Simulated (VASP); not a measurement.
## NiAgO2: structure and properties in VASP

What structure and properties does optB86b-vdW + U give NiAgO2, and how near are they to the measured ones? The steps: full relaxation (optB86b-vdW + U), second relaxation, single point with fields (optB86b-vdW + U), band structure (optB86b-vdW + U), density of states (optB86b-vdW + U), electric field gradients (optB86b-vdW + U) and independent-particle dielectric function (optB86b-vdW + U). The start is a computed cell from the Materials Project.

Calculated with VASP 6.6.1; optB86b-vdW, DFT+U (Ni d 5 eV), spin-polarised from a ferromagnetic start; plane waves and PAW (Ni, Ag, O).

The experiments to compare with:

“Orbital degeneracy removed by charge order in triangular antiferromagnet AgNiO2” (2007, arxiv:0705.0668) reports for AgNiO2, 2H hexagonal, ideal undistorted subcell, by neutron powder diffraction (2H polytype powder, average structure, 300 K): lattice constant a (a0 of the ideal P6_3/mmc subcell) 2.93919 ± 5e-05 Å [averaged ideal subcell that ignores the charge-order distortion; the actual structure is …].

### 1. The starting structure

Before any relaxation, the start is as follows. Symmetry: P6_3/mmc, No. 194, hexagonal system. Conventional cell: a = 2.999 Å, b = 2.999 Å, c = 12.315 Å, α = 90.00°, β = 90.00°, γ = 120.00°. Nearest to Ni lie 6 O at 2.00 Å. Nearest to Ag lie 2 O at 2.07 Å. Nearest to O lie 3 Ni at 2.00 Å and 1 Ag at 2.07 Å. Farther neighbours and most contacts between anions are not listed.

Structure file:

```xyz
8
Lattice="2.9992 0.0000 0.0000 -1.4996 2.5974 0.0000 0.0000 0.0000 12.3151" Properties=species:S:1:pos:R:3 pbc="T T T"
Ni    0.0000    0.0000    6.1576
Ni    0.0000    0.0000    0.0000
Ag    1.4996    0.8658    9.2363
Ag    0.0000    1.7316    3.0788
O     0.0000    1.7316    5.1485
O     1.4996    0.8658   11.3061
O     1.4996    0.8658    7.1666
O     0.0000    1.7316    1.0091
```

### 2. Full relaxation (optB86b-vdW + U)

Properties are meant for the cell that this level of theory prefers, so cell and atoms are relaxed first (ISIF = 3) until forces and stress are small; EDIFFG sets the threshold. optB86b-vdW pairs nonlocal correlation with a less repulsive exchange of B86b form. LUSE_VDW switches on a nonlocal correlation term for dispersion. A Hubbard U penalises fractional filling of the localised shell, which semilocal functionals favour.

File INCAR:

```
SYSTEM = NiAgO2
PREC = Accurate
ENCUT = 520
EDIFF = 1E-06
NELM = 100
ISMEAR = 0
SIGMA = 0.05
LREAL = .FALSE.
ALGO = Normal
GGA = MK
AGGAC = 0
LUSE_VDW = .TRUE.
PARAM1 = 0.1234
PARAM2 = 1
LASPH = .TRUE.
NBANDS = 47
ISPIN = 2
MAGMOM = 1 1 0 0 0 0 0 0
LDAU = .TRUE.
LDAUTYPE = 2
LDAUL = 2 -1 -1
LDAUU = 5 0 0
LDAUJ = 0 0 0
LDAUPRINT = 1
LMAXMIX = 4
LORBIT = 11
LWAVE = .FALSE.
LCHARG = .FALSE.
KPAR = 4
IBRION = 2
NSW = 60
ISIF = 3
EDIFFG = -0.01
```

File POSCAR:

```
NiAgO2
1.0
    2.9991629743      0.0000000000      0.0000000000
   -1.4995814871      2.5973513258      0.0000000000
    0.0000000000      0.0000000000     12.3151270000
Ni Ag O
2 2 4
Direct
    0.0000000000      0.0000000000      0.5000000000
    0.0000000000      0.0000000000      0.0000000000
    0.6666666700      0.3333333300      0.7500000000
    0.3333333300      0.6666666700      0.2500000000
    0.3333333300      0.6666666700      0.4180620000
    0.6666666700      0.3333333300      0.9180620000
    0.6666666700      0.3333333300      0.5819380000
    0.3333333300      0.6666666700      0.0819380000
```

File KPOINTS:

```
Automatic mesh
0
Gamma
7 7 2
0 0 0
```

The projector-augmented-wave data sets are Ni, Ag and O (PBE family, release 64).

On the command line:

```console
mpirun -np 4 vasp_std
```

The log of the run:

```text
[banner, memory and clock lines left out]
running    4 mpi-ranks, on    1 nodes
 distrk:  each k-point on    1 cores,    4 groups
 distr:  one band on    1 cores,    1 groups

 POSCAR found type information on POSCAR NiAgO
 POSCAR found :  3 types and       8 ions
|                                                                             |
|               ----> ADVICE to this user running VASP <----                  |
|                                                                             |
|     You have switched on vdW-DFT.                                           |
|     This routine was written and supplied by Jiri Klimes. We recommend      |
|     that you carefully read and cite the following publications:            |
|       J. Klimes, D.R. Bowler, A. Michelides                                 |
|          J. Phys.: Cond Matt. 22 022201 (2010)                              |
|       J. Klimes, D.R. Bowler, A. Michelides                                 |
|          Phys. Rev. B. 83, 195131 (2011)                                    |
|     and references therein.                                                 |
|                                                                             |

|                                                                             |
|               ----> ADVICE to this user running VASP <----                  |
|                                                                             |
|     You enforced a specific xc type in the INCAR file but a different       |
|     [... a line on the potential file left out ...]
|     I HOPE YOU KNOW WHAT YOU ARE DOING!                                     |
|                                                                             |

 LDA part: xc-table for (Slater+PW92), standard interpolation
 POSCAR, INCAR and KPOINTS ok, starting setup
 FFT: planning ... GRIDC
 FFT: planning ... GRID_SOFT
 FFT: planning ... GRID
 WAVECAR not read
 entering main loop
       N       E                     dE             d eps       ncg     rms          rms(c)
DAV:   1     0.683332732850E+03    0.68333E+03   -0.31276E+04  3008   0.161E+03
DAV:   2     0.567471027453E+02   -0.62659E+03   -0.57174E+03  3174   0.411E+02
DAV:   3    -0.233125350408E+02   -0.80060E+02   -0.76427E+02  3324   0.154E+02
DAV:   4    -0.258647428360E+02   -0.25522E+01   -0.25305E+01  3501   0.293E+01
DAV:   5    -0.259012578110E+02   -0.36515E-01   -0.36504E-01  3745   0.361E+00    0.326E+01
DAV:   6    -0.214610013978E+02    0.44403E+01   -0.65247E+01  4122   0.106E+02    0.325E+01
DAV:   7    -0.188070899595E+02    0.26539E+01   -0.15157E+01  3814   0.763E+01    0.153E+01
DAV:   8    -0.191794641409E+02   -0.37237E+00   -0.33052E+00  3921   0.183E+01    0.959E+00
DAV:   9    -0.194023618871E+02   -0.22290E+00   -0.45577E-01  4401   0.641E+00    0.279E+00
DAV:  10    -0.194303653640E+02   -0.28003E-01   -0.10872E-01  4519   0.453E+00    0.825E-01
DAV:  11    -0.194366298323E+02   -0.62645E-02   -0.49540E-02  3697   0.173E+00    0.559E-01
DAV:  12    -0.194372913771E+02   -0.66154E-03   -0.78837E-03  3545   0.106E+00    0.184E-01
DAV:  13    -0.194376557858E+02   -0.36441E-03   -0.70420E-04  4557   0.530E-01    0.731E-02
DAV:  14    -0.194377315971E+02   -0.75811E-04   -0.37450E-04  3570   0.123E-01    0.387E-02
DAV:  15    -0.194377371700E+02   -0.55729E-05   -0.27940E-05  4048   0.561E-02    0.211E-02
DAV:  16    -0.194377365107E+02    0.65937E-06   -0.10569E-05  3643   0.270E-02    0.103E-02
DAV:  17    -0.194377362640E+02    0.24669E-06   -0.14945E-06  2192   0.983E-03
   1 F= -.19437736E+02 E0= -.19434055E+02  d E =-.194377E+02  mag=     2.0002
 curvature:   0.00 expect dE= 0.000E+00 dE for cont linesearch  0.000E+00
 trial: gam= 0.00000 g(F)=  0.709E-02 g(S)=  0.325E+00 ort = 0.000E+00 (trialstep = 0.100E+01)
 search vector abs. value=  0.332E+00
 bond charge predicted
       N       E                     dE             d eps       ncg     rms          rms(c)
DAV:   1    -0.236201409226E+02   -0.41824E+01   -0.65949E+01  3484   0.721E+01    0.149E+01
DAV:   2    -0.199426983208E+02    0.36774E+01   -0.13347E+01  3461   0.509E+01    0.946E+00
DAV:   3    -0.196861726738E+02    0.25653E+00   -0.21221E+00  3661   0.385E+01    0.731E+00
DAV:   4    -0.195530468366E+02    0.13313E+00   -0.57476E-01  4086   0.132E+01    0.237E+00
DAV:   5    -0.195340132547E+02    0.19034E-01   -0.82951E-02  4703   0.603E+00    0.149E+00
DAV:   6    -0.195246521641E+02    0.93611E-02   -0.89673E-02  3620   0.541E+00    0.513E-01
DAV:   7    -0.195239800919E+02    0.67207E-03   -0.68384E-03  3478   0.747E-01    0.218E-01
DAV:   8    -0.195240126332E+02   -0.32541E-04   -0.19972E-03  3519   0.264E-01    0.125E-01
DAV:   9    -0.195241100524E+02   -0.97419E-04   -0.90407E-05  4089   0.787E-02    0.575E-02
DAV:  10    -0.195241089709E+02    0.10815E-05   -0.43807E-05  3645   0.471E-02    0.148E-02
DAV:  11    -0.195241065830E+02    0.23879E-05   -0.67510E-06  3390   0.225E-02    0.528E-03
DAV:  12    -0.195241063352E+02    0.24782E-06   -0.98163E-07  2012   0.784E-03
   2 F= -.19524106E+02 E0= -.19520223E+02  d E =-.863701E-01  mag=     2.0000
[...]
3 F= -.19553583E+02 E0= -.19549782E+02  d E =-.115847E+00  mag=     2.0000
[...]
4 F= -.19561330E+02 E0= -.19557571E+02  d E =-.774739E-02  mag=     2.0000
[...]
5 F= -.19561342E+02 E0= -.19557586E+02  d E =-.775950E-02  mag=     2.0000
[...]
6 F= -.19561966E+02 E0= -.19558210E+02  d E =-.623646E-03  mag=     2.0000
[...]
7 F= -.19562021E+02 E0= -.19558264E+02  d E =-.678491E-03  mag=     2.0000
 curvature:  -0.53 expect dE=-0.639E-04 dE for cont linesearch -0.216E-04
 ZBRENT: interpolating
 opt :   1.4991  next Energy=   -19.562053 (dE=-0.710E-03)
 bond charge predicted
       N       E                     dE             d eps       ncg     rms          rms(c)
DAV:   1    -0.195620856198E+02   -0.65217E-04   -0.20363E-02  3008   0.743E-01    0.619E-02
DAV:   2    -0.195620770103E+02    0.86094E-05   -0.45590E-04  3908   0.203E-01    0.506E-02
DAV:   3    -0.195620680737E+02    0.89366E-05   -0.57328E-05  3461   0.169E-01    0.327E-02
DAV:   4    -0.195620598677E+02    0.82060E-05   -0.86309E-06  3810   0.536E-02    0.161E-02
DAV:   5    -0.195620586148E+02    0.12529E-05   -0.31921E-06  2777   0.246E-02    0.103E-02
DAV:   6    -0.195620583760E+02    0.23879E-06   -0.19776E-06  2071   0.290E-02
   8 F= -.19562058E+02 E0= -.19558302E+02  d E =-.715955E-03  mag=     2.0000
 curvature:  -0.78 expect dE=-0.438E-04 dE for cont linesearch -0.257E-07
 trial: gam= 0.06134 g(F)=  0.712E-07 g(S)=  0.558E-04 ort =-0.583E-05 (trialstep = 0.105E+01)
 search vector abs. value=  0.591E-04
 reached required accuracy - stopping structural energy minimisation
```

It took 15 min on 4 MPI ranks of Intel Xeon Platinum 8259CL at 2.50GHz (Skylake/Cascade Lake), shared host; peak memory 2.6 GiB; 59 min of CPU time.

The logs omit lines about the potential files and the build; timing stands in the text.

(Continued in part 2 of 8.)

[Lines on the potential files, build, host, timing and source positions are cut from VASP's logs without a mark.]

[Logs are printed without paths, hosts, clocks, repeated set-up lines and the standing remarks that a program may print on its own settings, such as how far it seeks lower states.]

[Hosts, paths, dates, database ids (printed as entryN), source tags and the programs' standing remarks are cut or masked in the printed files.]

[A measured line is paired with the nearest computed mode of its activity, which favours agreement.]

[In band tables of VASP the shares of atoms and orbitals are scaled to a sum of 1 inside the atoms' spheres.]
